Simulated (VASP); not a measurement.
# TePd (P6_3/mmc) in VASP: a series of runs

Runs on TePd. Level: PBEsol. Tasks: single point, relaxation of shape and atoms at fixed volume.

Program: VASP 6.6.1. These are calculated values, not measurements. Logs are shortened: lines on timing, memory, paths and dates and some standing lists are left out, and cuts for length are marked.

**1. The cell of the first run**

The structure is hexagonal, space group P6_3/mmc (No. 194). Conventional cell: a = 4.157 Å, b = 4.157 Å, c = 5.618 Å, α = 90.00°, β = 90.00°, γ = 120.00°. Within 3.7 Å of Te (site symmetry -6m2) lie 6 Pd at 2.78 Å and 6 Te at 3.69 Å. Pd (site symmetry -3m) has 6 Te at 2.78 Å and 2 Pd at 2.81 Å within 3.7 Å.

**2. Single point, PBEsol**

INCAR

```
SYSTEM = TePd
  ALGO = Normal
  EDIFF = 1E-6
  ENCUT = 520
  GGA = PS
  ISIF = 2
  ISMEAR = 0
  LASPH = .TRUE.
  LCHARG = .TRUE.
  LELF = .TRUE.
  LREAL = .FALSE.
  LVHAR = .TRUE.
  LWAVE = .FALSE.
  NBANDS = 24
  NELM = 60
  PREC = Accurate
  SIGMA = 0.1
```

KPOINTS

```
k-points
0
G
  12 12 8
  0 0 0
```

POSCAR

```
TePd
1.0
    4.1569631837      0.0000000000      0.0000000000
   -2.0784815919      3.6000357197      0.0000000000
    0.0000000000      0.0000000000      5.6179538650
Te Pd
2 2
Direct
    0.3333333333      0.6666666667      0.2500000000
    0.6666666667      0.3333333333      0.7500000000
    0.0000000000      0.0000000000      0.0000000000
    0.0000000000      0.0000000000      0.5000000000
```

Potentials or basis: VASP PAW PBE potentials, release 64 (Te, Pd).

Command:

```bash
> cat potpaw_PBE.64/Te/POTCAR potpaw_PBE.64/Pd/POTCAR > POTCAR
> mpirun -np 1 vasp_std > vasp.out
```

OUTCAR:

```text
SYSTEM = TePd
   EDIFF = 1E-6
   ENCUT = 520
   GGA = PS
   ISIF = 2
   ISMEAR = 0
   LASPH = .TRUE.
   LREAL = .FALSE.
   NELM = 60
   PREC = Accurate

 ion  position               nearest neighbor table
   1  0.333  0.667  0.250-   3 2.78   4 2.78   3 2.78   4 2.78   3 2.78   4 2.78
   2  0.667  0.333  0.750-   3 2.78   4 2.78   3 2.78   4 2.78   3 2.78   4 2.78
   3  0.000  0.000  0.000-   1 2.78   2 2.78   2 2.78   1 2.78   2 2.78   1 2.78   4 2.81   4 2.81

   4  0.000  0.000  0.500-   1 2.78   2 2.78   2 2.78   1 2.78   2 2.78   1 2.78   3 2.81   3 2.81

  LATTYP: Found a hexagonal cell.
 ALAT       =     4.1569631837
 C/A-ratio  =     1.3514562474

  Lattice vectors:

 A1 = (   4.1569631837,   0.0000000000,   0.0000000000)
 A2 = (  -2.0784815919,   3.6000357197,   0.0000000000)
 A3 = (   0.0000000000,   0.0000000000,   5.6179538650)

Analysis of symmetry for initial positions (statically):
=====================================================================
 Subroutine PRICEL returns:
 Original cell was already a primitive cell.

 Routine SETGRP: Setting up the symmetry group for a
 hexagonal supercell.

 Subroutine GETGRP returns: Found 24 space group operations
 (whereof 12 operations were pure point group operations)
 out of a pool of 24 trial point group operations.

The static configuration has the point symmetry D_3d.
 The point group associated with its full space group is D_6h.

Analysis of symmetry for dynamics (positions and initial velocities):
=====================================================================
 Subroutine PRICEL returns:
 Original cell was already a primitive cell.

 Routine SETGRP: Setting up the symmetry group for a
 hexagonal supercell.

 Subroutine GETGRP returns: Found 24 space group operations
 (whereof 12 operations were pure point group operations)
 out of a pool of 24 trial point group operations.

The dynamic configuration has the point symmetry D_3d.
 The point group associated with its full space group is D_6h.

 Subroutine INISYM returns: Found 24 space group operations
 (whereof 12 operations are pure point group operations),
 and found     1 'primitive' translations

----------------------------------------------------------------------------------------

                                     Primitive cell

  volume of cell :      84.0739

  direct lattice vectors                    reciprocal lattice vectors
     4.156963184  0.000000000  0.000000000     0.240560225  0.138887511  0.000000000
    -2.078481592  3.600035720  0.000000000     0.000000000  0.277775022  0.000000000
     0.000000000  0.000000000  5.617953865     0.000000000  0.000000000  0.178000750

  length of vectors
     4.156963184  4.156963184  5.617953865     0.277775022  0.277775022  0.178000750

  position of ions in fractional coordinates (direct lattice)
     0.333333333  0.666666667  0.250000000
     0.666666667  0.333333333  0.750000000
     0.000000000  0.000000000  0.000000000
     0.000000000  0.000000000  0.500000000

  ion indices of the primitive-cell ions
   primitive index   ion index
                 1           1
                 2           2
                 3           3
                 4           4

----------------------------------------------------------------------------------------

 KPOINTS: k-points

Automatic generation of k-mesh.
 Grid dimensions read from file:
 generate k-points for:   12   12    8

 Generating k-lattice:

  Cartesian coordinates                     Fractional coordinates (reciprocal lattice)
     0.020046685  0.011573959  0.000000000     0.083333333  0.000000000  0.000000000
     0.000000000  0.023147918  0.000000000     0.000000000  0.083333333  0.000000000
     0.000000000  0.000000000  0.022250094     0.000000000  0.000000000  0.125000000

  Length of vectors
     0.023147918  0.023147918  0.022250094

  Shift w.r.t. Gamma in fractional coordinates (k-lattice)
     0.000000000  0.000000000  0.000000000

 Subroutine IBZKPT returns following result:
 ===========================================

 Found     95 irreducible k-points:

 Following reciprocal coordinates:
            Coordinates               Weight
  0.000000  0.000000  0.000000      1.000000
  0.083333  0.000000  0.000000      6.000000
  0.166667  0.000000  0.000000      6.000000
  0.250000  0.000000  0.000000      6.000000
  0.333333  0.000000  0.000000      6.000000
  0.416667  0.000000  0.000000      6.000000
[... 16 lines left out ...]
  0.250000  0.000000  0.125000     12.000000
  0.333333  0.000000  0.125000     12.000000
 [... further k-points ...]
   k-points           NKPTS =     95   k-points in BZ     NKDIM =     95   number of bands    NBANDS=     24
   number of dos      NEDOS =    301   number of ions     NIONS =      4
   total plane-waves  NPLWV =  43008
   dimension x,y,z NGX =    32 NGY =   32 NGZ =   42
   dimension x,y,z NGXF=    64 NGYF=   64 NGZF=   84
   ions per type =               2   2
   NGX,Y,Z   is equivalent  to a cutoff of  12.80, 12.80, 12.43 a.u.
   NGXF,Y,Z  is equivalent  to a cutoff of  25.59, 25.59, 24.86 a.u.
 SYSTEM =  TePd
   PREC   = accura    normal or accurate (medium, high low for compatibility)
   ISTART =      0    job   : 0-new  1-cont  2-samecut
   ICHARG =      2    charge: 1-file 2-atom 10-const
   ISPIN  =      1    spin polarized calculation?
   LNONCOLLINEAR =      F non collinear calculations
   LSORBIT =      F    spin-orbit coupling
   LASPH  =      T    aspherical Exc in radial PAW
   ENCUT  =  520.0 eV  38.22 Ry    6.18 a.u.   7.73  7.73 10.45*2*pi/ulx,y,z
   NELM   =     60;   NELMIN=  2; NELMDL= -5     # of ELM steps
   EDIFF  = 0.1E-05   stopping-criterion for ELM
   LREAL  =      F    real-space projection
   EDIFFG = 0.1E-04   stopping-criterion for IOM
   NSW    =      0    number of steps for IOM
   IBRION =     -1    ionic relax: 0-MD 1-quasi-New 2-CG
   NFREE  =      0    steps in history (QN), initial steepest desc. (CG)
   ISIF   =      2    stress and relaxation
   ISYM   =      2    0-nonsym 1-usesym 2-fastsym
   POTIM  = 0.5000    time-step for ionic-motion
   TEBEG  =    0.0;   TEEND  =   0.0 temperature during run
   PSTRESS=    0.0 pullay stress
   NELECT =      32.0000    total number of electrons
   NUPDOWN=      -1.0000    fix difference up-down
   EMIN   =  10.00;   EMAX   =-10.00  energy-range for DOS
   EFERMI =   0.00;   METHOD = LEGACY
   ISMEAR =     0;   SIGMA  =   0.10  broadening in eV -4-tet -1-fermi 0-gaus
   EFERMI_NEDOS =   21; number of points for ismear=-14 and -15
   IALGO  =     38    algorithm
   IMIX   =      4    mixing-type and parameters
     AMIX     =   0.40;   BMIX     =  1.00
     AMIX_MAG =   1.60;   BMIX_MAG =  1.00
  volume/ion in A,a.u.               =      21.02       141.84
  Fermi-wavevector in a.u.,A,eV,Ry     =   1.186418  2.242005 19.151397  1.407588
  Thomas-Fermi vector in A             =   2.322591
   LORBIT       =      0    0 simple, 1 ext, 2 COOP (PROOUT), +10 PAW based schemes
   GGA     = PS    functional components
   LHFCALC =     F    Hartree Fock is set to
   AEXX    =    0.0000 exact exchange contribution
   IVDW    =     0    specifies the selected vdW correction
   LEPSILON=     F    determine dielectric tensor
   LRPA    =     F    only Hartree local field effects (RPA)
 non-spin polarized calculation
 Gauss-broadening in eV      SIGMA  =   0.10
  energy-cutoff  :      520.00
  volume of cell :       84.07
 maximum number of plane-waves:      2295
 NGX is ok and might be reduce to    32
   NGX = 15   NGY = 15   NGZ = 21

 number of electron      31.9999994 magnetization

 Free energy of the ion-electron system (eV)
  ---------------------------------------------------
  ext. energy  EPLUGINS =         0.00000000
  ---------------------------------------------------
  free energy    TOTEN  =       -20.51556568 eV

  energy without entropy =      -20.50252896  energy(sigma->0) =      -20.50904732

 E-fermi :   9.1773     XC(G=0): -11.3174

 val. band max:        9.1676079842   @ k =   0.3333   0.3333   0.1250
 cond. band min:       9.1883241557   @ k =   0.0833   0.0833   0.5000
 fundamental gap:      0.0207161715
 Fermi energy:         9.1772536903

 k-point     1 :       0.0000    0.0000    0.0000
  band No.  band energies     occupation
      1      -4.3846      2.00000
      2      -1.9222      2.00000
      3       2.5965      2.00000
      4       3.6538      2.00000
      5       3.6538      2.00000
      6       4.5983      2.00000
[... 16 lines left out ...]
     23      17.2076      0.00000
     24      17.2076      0.00000

 k-point     2 :       0.0833    0.0000    0.0000
  band No.  band energies     occupation
      1      -4.3207      2.00000
      2      -1.9480      2.00000
      3       2.6839      2.00000
      4       3.6782      2.00000
      5       3.7192      2.00000
      6       4.5772      2.00000
[... 16 lines left out ...]
     23      16.3677      0.00000
     24      16.7042      0.00000

 k-point     3 :       0.1667    0.0000    0.0000
  band No.  band energies     occupation
      1      -4.1343      2.00000
      2      -2.0210      2.00000
      3       2.9405      2.00000
      4       3.7429      2.00000
      5       3.9000      2.00000
      6       4.4590      2.00000
[... 16 lines left out ...]
     23      15.3853      0.00000
     24      15.8972      0.00000

 k-point     4 :       0.2500    0.0000    0.0000
  band No.  band energies     occupation
      1      -3.8432      2.00000
      2      -2.1323      2.00000
      3       3.3447      2.00000
      4       3.8211      2.00000
      5       3.9036      2.00000
      6       4.2670      2.00000
[... 16 lines left out ...]
     23      15.3961      0.00000
     24      16.4264      0.00000

 k-point     5 :       0.3333    0.0000    0.0000
  band No.  band energies     occupation
      1      -3.4815      2.00000
      2      -2.2774      2.00000
      3       3.2400      2.00000
      4       3.8349      2.00000
      5       3.8764      2.00000
      6       4.5485      2.00000
[... 451 lines left out ...]
 k-point    22 :       0.1667    0.0000    0.1250
  band No.  band energies     occupation
      1      -4.0766      2.00000
      2      -2.1442      2.00000
      3       3.0077      2.00000
      4       3.7951      2.00000
      5       4.0657      2.00000
      6       4.5249      2.00000
[... 16 lines left out ...]
     23      15.3315      0.00000
     24      16.0142      0.00000

 k-point    23 :       0.2500    0.0000    0.1250
  band No.  band energies     occupation
      1      -3.7916      2.00000
      2      -2.2172      2.00000
      3       3.2387      2.00000
      4       3.8694      2.00000
      5       3.9839      2.00000
      6       4.4659      2.00000
[... 16 lines left out ...]
     23      15.9105      0.00000
     24      16.5058      0.00000

 k-point    24 :       0.3333    0.0000    0.1250
  band No.  band energies     occupation
      1      -3.4394      2.00000
      2      -2.3256      2.00000
      3       3.1886      2.00000
      4       3.6786      2.00000
      5       3.9211      2.00000
      6       4.7334      2.00000
[... 16 lines left out ...]
     23      16.3064      0.00000
     24      17.6012      0.00000

 [... further k-points ...]
[... 5 lines left out ...]
  --------------------------------------------------------------------------------------
  -------------------------------------------------------------------------------------
  Total       -0.0122406     -0.0122406     -0.0219752      0.0000000     -0.0000000      0.0000000
  in kB       -0.2332663     -0.2332663     -0.4187762      0.0000000     -0.0000000      0.0000000
  external PRESSURE =      -0.2951029 kB  Pullay stress =       0.0000000 kB

 VOLUME and BASIS-vectors are now :
 -----------------------------------------------------------------------------
  energy-cutoff  :      520.00
  volume of cell :       84.07
      direct lattice vectors                 reciprocal lattice vectors
     4.156963184  0.000000000  0.000000000     0.240560225  0.138887511  0.000000000
    -2.078481592  3.600035720  0.000000000     0.000000000  0.277775022  0.000000000
     0.000000000  0.000000000  5.617953865     0.000000000  0.000000000  0.178000750

 POSITION                                       TOTAL-FORCE (eV/Angst)
 -----------------------------------------------------------------------------------
     -0.00000      2.40002      1.40449        -0.000000      0.000000      0.000000
      2.07848      1.20001      4.21347         0.000000     -0.000000      0.000000
      0.00000      0.00000      0.00000         0.000000      0.000000      0.000000
      0.00000      0.00000      2.80898         0.000000      0.000000      0.000000
 -----------------------------------------------------------------------------------
    total drift:                               -0.000000      0.000000      0.000000

  FREE ENERGIE OF THE ION-ELECTRON SYSTEM (eV)
  ---------------------------------------------------
  free  energy   TOTEN  =       -20.5155656802 eV

  energy  without entropy=      -20.5025289641  energy(sigma->0) =      -20.50904732
```

It took 2.5 min on 1 thread of AMD EPYC 7R13 (Zen 3), shared host; peak memory 0.29 GiB.

What came out:

```yaml
Free_energy: -20.5156 eV
Pressure: 0.0 GPa
Band_gap_on_the_k_mesh: zero (band 16 reaches 10.04 eV, above the bottom of band 17 at 8.70 eV)
```

Caveat: the PAW data sets were made with another functional, which shifts forces and pressure a little; spin-orbit coupling is left out, which moves the levels of the heavy elements.

**3. Relaxation of shape and atoms at fixed volume, PBEsol (volume scaled by 1.06)**

INCAR

```
  ALGO = Normal
  EDIFF = 1E-7
  EDIFFG = -0.01
  ENCUT = 600
  GGA = PS
  IBRION = 2
  ISIF = 4
  ISMEAR = 0
  LASPH = T
  LCHARG = F
  LREAL = F
  LWAVE = F
  NELM = 80
  NSW = 50
  PREC = Accurate
  SIGMA = 0.1
```

KPOINTS

```
k-points
0
Gamma
  12 12 8
```

POSCAR

```
TePd
1.0
    4.2384929699      0.0000000000      0.0000000000
   -2.1192464849      3.6706425857      0.0000000000
    0.0000000000      0.0000000000      5.7281377807
Te Pd
2 2
Direct
    0.3333333333      0.6666666667      0.2500000000
    0.6666666667      0.3333333333      0.7500000000
    0.0000000000      0.0000000000      0.0000000000
    0.0000000000      0.0000000000      0.5000000000
```

Potentials or basis: VASP PAW PBE potentials, release 64 (Te, Pd).

Command:

```bash
> cat potpaw_PBE.64/Te/POTCAR potpaw_PBE.64/Pd/POTCAR > POTCAR
> mpirun -np 1 vasp_std > vasp.out
```

Wall time 3 min (1 thread of AMD EPYC 9R45 (Zen 5), shared host); peak memory 0.35 GiB.

Results (log left out):

```yaml
Free_energy: -20.4180 eV
Energy_gained_by_relaxing: 0.0 meV/atom
Ionic_steps: 2
Pressure_after_relaxing: -5.9 GPa
Band_gap_on_the_k_mesh: zero (band 16 reaches 9.06 eV, above the bottom of band 17 at 7.80 eV)
```

Final structure:
```
Te Pd
1.0
     4.23717    0.00000    0.00000
    -2.11859    3.66950    0.00000
     0.00000    0.00000    5.73171
Te Pd
2 2
Cartesian
  0.0000 2.4463 1.4329
  2.1186 1.2232 4.2988
  4.2372 0.0000 0.0000
  4.2372 0.0000 2.8659
```

Levels at points of the mesh, in eV from the Fermi level:
| k point | band 12 | band 13 | band 14 | band 15 | band 16 | band 17 | band 18 | band 19 | band 20 |
| --- | --- | --- | --- | --- | --- | --- | --- | --- | --- |
| (0.00, 0.00, 0.00) | -1.95 | -1.04 | -1.04 | -0.18 | 0.48 | 1.66 | 1.66 | 2.37 | 2.91 |
| (0.50, 0.00, 0.00) | -2.58 | -2.09 | -1.97 | -1.94 | -1.55 | 0.84 | 2.10 | 3.85 | 3.96 |
| (0.00, 0.00, 0.50) | -2.83 | -1.76 | -1.76 | 0.80 | 0.80 | 0.80 | 0.80 | 4.32 | 4.32 |
| (0.50, 0.00, 0.50) | -2.57 | -2.41 | -2.41 | -0.37 | -0.37 | 0.38 | 0.38 | 3.34 | 3.34 |

Caveat: the PAW data sets were made with another functional, which shifts forces and pressure a little; spin-orbit coupling is left out, which moves the levels of the heavy elements.

[end of part 1 of 2]
